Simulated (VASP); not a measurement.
# RbBi2 (Fd-3m) in VASP: a series of runs

RbBi2 is run at these levels: PBEsol; tasks: single point.

Program: VASP 6.6.1. These are calculated values, not measurements. Logs are shortened: lines on timing, memory, paths and dates and some standing lists are left out, and cuts for length are marked.

## (1) The cell of the first run

It takes space group Fd-3m (No. 227, cubic). Conventional cell: a = 9.603 Å, b = 9.603 Å, c = 9.603 Å, α = 90.00°, β = 90.00°, γ = 90.00°. Within 5.2 Å of Rb (site symmetry -43m) lie 12 Bi at 3.98 Å and 4 Rb at 4.16 Å. Within 4.5 Å of Bi (site symmetry -3m) lie 6 Bi at 3.40 Å and 6 Rb at 3.98 Å.

## (2) Single point, PBEsol

Contents of INCAR:

```
  PREC = Accurate
  ENCUT = 520
  EDIFF = 1E-6
  ISMEAR = 0
  SIGMA = 0.05
  LREAL = False
  LASPH = True
  NELM = 100
  ALGO = Normal
  ISIF = 2
  LWAVE = False
  LCHARG = False
  GGA = PS
  NBANDS = 48
```

Contents of KPOINTS:

```
regular mesh
0
Gamma
  4 4 4
```

Contents of POSCAR:

```
RbBi2
1.0
    0.0000000000      4.8013940000      4.8013940000
    4.8013940000      0.0000000000      4.8013940000
    4.8013940000      4.8013940000      0.0000000000
Rb Bi
2 4
Direct
    0.5000000000      0.5000000000      0.5000000000
    0.7500000000      0.7500000000      0.7500000000
    0.6250000000      0.1250000000      0.1250000000
    0.1250000000      0.1250000000      0.1250000000
    0.1250000000      0.1250000000      0.6250000000
    0.1250000000      0.6250000000      0.1250000000
```

Potentials or basis: VASP PAW PBE potentials, release 64 (Rb_sv, Bi_d).

On the command line:

```sh
> cat potpaw_PBE.64/Rb_sv/POTCAR potpaw_PBE.64/Bi_d/POTCAR > POTCAR
> mpirun -np 1 vasp_std > vasp.out
```

OUTCAR:

```text
PREC = Accurate
   ENCUT = 520
   EDIFF = 1E-6
   ISMEAR = 0
   LREAL = False
   LASPH = True
   NELM = 100
   ISIF = 2
   GGA = PS

 ion  position               nearest neighbor table
   1  0.500  0.500  0.500-   4 3.98   3 3.98   5 3.98   6 3.98   4 3.98   5 3.98   3 3.98   4 3.98
                             6 3.98   5 3.98   6 3.98   3 3.98   2 4.16   2 4.16   2 4.16   2 4.16
   2  0.750  0.750  0.750-   3 3.98   5 3.98   6 3.98   4 3.98   3 3.98   6 3.98   3 3.98   4 3.98
                             5 3.98   4 3.98   5 3.98   6 3.98   1 4.16   1 4.16   1 4.16   1 4.16
   3  0.625  0.125  0.125-   4 3.40   5 3.40   6 3.40   4 3.40   5 3.40   6 3.40   1 3.98   2 3.98
                             2 3.98   1 3.98   2 3.98   1 3.98
   4  0.125  0.125  0.125-   3 3.40   5 3.40   6 3.40   5 3.40   6 3.40   3 3.40   1 3.98   2 3.98
                             1 3.98   2 3.98   1 3.98   2 3.98
   5  0.125  0.125  0.625-   4 3.40   3 3.40   4 3.40   6 3.40   6 3.40   3 3.40   1 3.98   2 3.98
                             1 3.98   2 3.98   1 3.98   2 3.98
   6  0.125  0.625  0.125-   4 3.40   5 3.40   3 3.40   4 3.40   5 3.40   3 3.40   1 3.98   2 3.98
                             1 3.98   2 3.98   1 3.98   2 3.98

  LATTYP: Found a face centered cubic cell.
 ALAT       =     9.6027880000

  Lattice vectors:

 A1 = (   0.0000000000,   4.8013940000,   4.8013940000)
 A2 = (   4.8013940000,   0.0000000000,   4.8013940000)
 A3 = (   4.8013940000,   4.8013940000,   0.0000000000)

Analysis of symmetry for initial positions (statically):
=====================================================================
 Subroutine PRICEL returns:
 Original cell was already a primitive cell.

 Routine SETGRP: Setting up the symmetry group for a
 face centered cubic supercell.

 Subroutine GETGRP returns: Found 48 space group operations
 (whereof 24 operations were pure point group operations)
 out of a pool of 48 trial point group operations.

The static configuration has the point symmetry T_d .
 The point group associated with its full space group is O_h .

Analysis of symmetry for dynamics (positions and initial velocities):
=====================================================================
 Subroutine PRICEL returns:
 Original cell was already a primitive cell.

 Routine SETGRP: Setting up the symmetry group for a
 face centered cubic supercell.

 Subroutine GETGRP returns: Found 48 space group operations
 (whereof 24 operations were pure point group operations)
 out of a pool of 48 trial point group operations.

The dynamic configuration has the point symmetry T_d .
 The point group associated with its full space group is O_h .

 Subroutine INISYM returns: Found 48 space group operations
 (whereof 24 operations are pure point group operations),
 and found     1 'primitive' translations

----------------------------------------------------------------------------------------

                                     Primitive cell

  volume of cell :     221.3768

  direct lattice vectors                    reciprocal lattice vectors
     0.000000000  4.801394000  4.801394000    -0.104136424  0.104136424  0.104136424
     4.801394000  0.000000000  4.801394000     0.104136424 -0.104136424  0.104136424
     4.801394000  4.801394000  0.000000000     0.104136424  0.104136424 -0.104136424

  length of vectors
     6.790196513  6.790196513  6.790196513     0.180369577  0.180369577  0.180369577

  position of ions in fractional coordinates (direct lattice)
     0.500000000  0.500000000  0.500000000
     0.750000000  0.750000000  0.750000000
     0.625000000  0.125000000  0.125000000
     0.125000000  0.125000000  0.125000000
     0.125000000  0.125000000  0.625000000
     0.125000000  0.625000000  0.125000000

  ion indices of the primitive-cell ions
   primitive index   ion index
                 1           1
                 2           2
                 3           3
                 4           4
                 5           5
                 6           6

----------------------------------------------------------------------------------------

 KPOINTS: regular mesh

Automatic generation of k-mesh.
 Grid dimensions read from file:
 generate k-points for:    4    4    4

 Generating k-lattice:

  Cartesian coordinates                     Fractional coordinates (reciprocal lattice)
    -0.026034106  0.026034106  0.026034106     0.250000000  0.000000000  0.000000000
     0.026034106 -0.026034106  0.026034106     0.000000000  0.250000000  0.000000000
     0.026034106  0.026034106 -0.026034106     0.000000000  0.000000000  0.250000000

  Length of vectors
     0.045092394  0.045092394  0.045092394

  Shift w.r.t. Gamma in fractional coordinates (k-lattice)
     0.000000000  0.000000000  0.000000000

 Subroutine IBZKPT returns following result:
 ===========================================

 Found      8 irreducible k-points:

 Following reciprocal coordinates:
            Coordinates               Weight
  0.000000  0.000000  0.000000      1.000000
  0.250000  0.000000  0.000000      8.000000
  0.500000  0.000000  0.000000      4.000000
  0.250000  0.250000  0.000000      6.000000
  0.500000  0.250000  0.000000     24.000000
 -0.250000  0.250000  0.000000     12.000000
  0.500000  0.500000  0.000000      3.000000
 -0.250000  0.500000  0.250000      6.000000
   k-points           NKPTS =      8   k-points in BZ     NKDIM =      8   number of bands    NBANDS=     48
   number of dos      NEDOS =    301   number of ions     NIONS =      6
   total plane-waves  NPLWV = 157464
   dimension x,y,z NGX =    54 NGY =   54 NGZ =   54
   dimension x,y,z NGXF=   108 NGYF=  108 NGZF=  108
   ions per type =               2   4
   NGX,Y,Z   is equivalent  to a cutoff of  13.22, 13.22, 13.22 a.u.
   NGXF,Y,Z  is equivalent  to a cutoff of  26.44, 26.44, 26.44 a.u.
 SYSTEM =  unknown system
   PREC   = accura    normal or accurate (medium, high low for compatibility)
   ISTART =      0    job   : 0-new  1-cont  2-samecut
   ICHARG =      2    charge: 1-file 2-atom 10-const
   ISPIN  =      1    spin polarized calculation?
   LNONCOLLINEAR =      F non collinear calculations
   LSORBIT =      F    spin-orbit coupling
   LASPH  =      T    aspherical Exc in radial PAW
   ENCUT  =  520.0 eV  38.22 Ry    6.18 a.u.  12.63 12.63 12.63*2*pi/ulx,y,z
   NELM   =    100;   NELMIN=  2; NELMDL= -5     # of ELM steps
   EDIFF  = 0.1E-05   stopping-criterion for ELM
   LREAL  =      F    real-space projection
   EDIFFG = 0.1E-04   stopping-criterion for IOM
   NSW    =      0    number of steps for IOM
   IBRION =     -1    ionic relax: 0-MD 1-quasi-New 2-CG
   NFREE  =      0    steps in history (QN), initial steepest desc. (CG)
   ISIF   =      2    stress and relaxation
   ISYM   =      2    0-nonsym 1-usesym 2-fastsym
   POTIM  = 0.5000    time-step for ionic-motion
   TEBEG  =    0.0;   TEEND  =   0.0 temperature during run
   PSTRESS=    0.0 pullay stress
   NELECT =      78.0000    total number of electrons
   NUPDOWN=      -1.0000    fix difference up-down
   EMIN   =  10.00;   EMAX   =-10.00  energy-range for DOS
   EFERMI =   0.00;   METHOD = LEGACY
   ISMEAR =     0;   SIGMA  =   0.05  broadening in eV -4-tet -1-fermi 0-gaus
   EFERMI_NEDOS =   21; number of points for ismear=-14 and -15
   IALGO  =     38    algorithm
   IMIX   =      4    mixing-type and parameters
     AMIX     =   0.40;   BMIX     =  1.00
     AMIX_MAG =   1.60;   BMIX_MAG =  1.00
  volume/ion in A,a.u.               =      36.90       248.99
  Fermi-wavevector in a.u.,A,eV,Ry     =   1.156278  2.185049 18.190709  1.336979
  Thomas-Fermi vector in A             =   2.292900
   LORBIT       =      0    0 simple, 1 ext, 2 COOP (PROOUT), +10 PAW based schemes
   GGA     = PS    functional components
   LHFCALC =     F    Hartree Fock is set to
   AEXX    =    0.0000 exact exchange contribution
   IVDW    =     0    specifies the selected vdW correction
   LEPSILON=     F    determine dielectric tensor
   LRPA    =     F    only Hartree local field effects (RPA)
 non-spin polarized calculation
 Gauss-broadening in eV      SIGMA  =   0.05
  energy-cutoff  :      520.00
  volume of cell :      221.38
 maximum number of plane-waves:      5996
 NGX is ok and might be reduce to    54
   NGX = 25   NGY = 25   NGZ = 25

 number of electron      77.9999989 magnetization

 Free energy of the ion-electron system (eV)
  ---------------------------------------------------
  ext. energy  EPLUGINS =         0.00000000
  ---------------------------------------------------
  free energy    TOTEN  =       -21.14924694 eV

  energy without entropy =      -21.13084485  energy(sigma->0) =      -21.14004589

 E-fermi :   4.0638     XC(G=0):  -9.0638

 val. band max:        4.0560863896   @ k =   0.5000   0.5000   0.0000
 cond. band min:       4.0740467191   @ k =   0.5000   0.2500   0.0000
 fundamental gap:      0.0179603295
 Fermi energy:         4.0638412811

 k-point     1 :       0.0000    0.0000    0.0000
  band No.  band energies     occupation
      1     -23.0188      2.00000
      2     -22.9828      2.00000
      3     -18.1982      2.00000
      4     -18.1320      2.00000
      5     -18.1320      2.00000
      6     -18.1320      2.00000
[... 40 lines left out ...]
     47       8.4494      0.00000
     48       8.4494      0.00000

 k-point     2 :       0.2500    0.0000    0.0000
  band No.  band energies     occupation
      1     -23.0149      2.00000
      2     -22.9866      2.00000
      3     -18.1803      2.00000
      4     -18.1268      2.00000
      5     -18.1268      2.00000
      6     -18.1219      2.00000
[... 40 lines left out ...]
     47       8.3404      0.00000
     48       8.3404      0.00000

 k-point     3 :       0.5000    0.0000    0.0000
  band No.  band energies     occupation
      1     -23.0096      2.00000
      2     -22.9919      2.00000
      3     -18.1653      2.00000
      4     -18.1247      2.00000
      5     -18.1247      2.00000
      6     -18.0853      2.00000
[... 244 lines left out ...]
     47       8.5764      0.00000
     48       8.5764      0.00000

 k-point     8 :      -0.2500    0.5000    0.2500
  band No.  band energies     occupation
      1     -23.0007      2.00000
      2     -23.0007      2.00000
      3     -18.1159      2.00000
      4     -18.1159      2.00000
      5     -18.1070      2.00000
      6     -18.1070      2.00000
[... 40 lines left out ...]
     47       8.3181      0.00000
     48       8.3182      0.00000

------------------------ aborting loop because EDIFF is reached ----------------------------------------

  FORCE on cell =-STRESS in cart. coord.  units (eV):
  Direction    XX          YY          ZZ          XY          YZ          ZX
  --------------------------------------------------------------------------------------
  -------------------------------------------------------------------------------------
  Total       -0.7676094     -0.7676094     -0.7676094      0.0000000      0.0000000      0.0000000
  in kB       -5.5554447     -5.5554447     -5.5554447      0.0000000      0.0000000      0.0000000
  external PRESSURE =      -5.5554447 kB  Pullay stress =       0.0000000 kB

 VOLUME and BASIS-vectors are now :
 -----------------------------------------------------------------------------
  energy-cutoff  :      520.00
  volume of cell :      221.38
      direct lattice vectors                 reciprocal lattice vectors
     0.000000000  4.801394000  4.801394000    -0.104136424  0.104136424  0.104136424
     4.801394000  0.000000000  4.801394000     0.104136424 -0.104136424  0.104136424
     4.801394000  4.801394000  0.000000000     0.104136424  0.104136424 -0.104136424

 POSITION                                       TOTAL-FORCE (eV/Angst)
 -----------------------------------------------------------------------------------
      4.80139      4.80139      4.80139        -0.000000     -0.000000     -0.000000
      7.20209      7.20209      7.20209         0.000000      0.000000      0.000000
      1.20035      3.60105      3.60105         0.000000      0.000000      0.000000
      1.20035      1.20035      1.20035        -0.000000      0.000000      0.000000
      3.60105      3.60105      1.20035        -0.000000      0.000000      0.000000
      3.60105      1.20035      3.60105        -0.000000      0.000000      0.000000
 -----------------------------------------------------------------------------------
    total drift:                                0.000000      0.000000      0.000000

  FREE ENERGIE OF THE ION-ELECTRON SYSTEM (eV)
  ---------------------------------------------------
  free  energy   TOTEN  =       -21.1492469412 eV

  energy  without entropy=      -21.1308448459  energy(sigma->0) =      -21.14004589
```

Run time: 85 s. Hardware: 1 thread of AMD EPYC 7R13 (Zen 3), shared host; peak memory 0.38 GiB.

What came out:

- Free energy: -21.1492 eV
- Pressure: -0.6 GPa
- Band gap on the k mesh: zero (bands 39 and 40 overlap by 1.90 eV)

Caveat: the PAW data sets were made with another functional, which shifts forces and pressure a little; spin-orbit coupling is left out, which moves the levels of the heavy elements.

## (3) Single point, PBEsol

Contents of INCAR:

```
SYSTEM = RbBi2
PREC = Accurate ; ENCUT = 520
EDIFF = 1E-6 ; ISMEAR = 0
SIGMA = 0.05 ; LREAL = .FALSE.
LASPH = .TRUE. ; NELM = 80
ALGO = Normal ; ISIF = 2
LWAVE = .FALSE. ; LCHARG = .TRUE.
GGA = PS ; LELF = .TRUE.
LVHAR = .TRUE. ; NBANDS = 48
```

Contents of KPOINTS:

```
Automatic mesh
0
G
  4 4 4
  0 0 0
```

POSCAR is that of step 2.

Potentials or basis: VASP PAW PBE potentials, release 64 (Rb_sv, Bi_d).

On the command line:

```sh
> cat potpaw_PBE.64/Rb_sv/POTCAR potpaw_PBE.64/Bi_d/POTCAR > POTCAR
> mpirun -np 1 vasp_std > vasp.out
```

Run time: 90 s. Hardware: 1 thread of AMD EPYC 7R13 (Zen 3), shared host; peak memory 0.38 GiB.

The run converged. Its results:

* Free energy: -21.1492 eV
* Pressure: -0.6 GPa
* Band gap on the k mesh: zero (bands 39 and 40 overlap by 1.90 eV)

Levels at points of the mesh, in eV from the Fermi level:
| k point | band 36 | band 37 | band 38 | band 39 | band 40 | band 41 |
| --- | --- | --- | --- | --- | --- | --- |
| (0.00, 0.00, 0.00) | -2.61 | -1.72 | -1.72 | 1.53 | 3.28 | 3.28 |
| (0.50, 0.00, 0.00) | -1.09 | -0.39 | -0.39 | 0.02 | 0.02 | 0.10 |
| (0.50, 0.50, 0.00) | -0.58 | -0.45 | -0.45 | -0.01 | -0.01 | 0.03 |

Caveat: the PAW data sets were made with another functional, which shifts forces and pressure a little; spin-orbit coupling is left out, which moves the levels of the heavy elements.
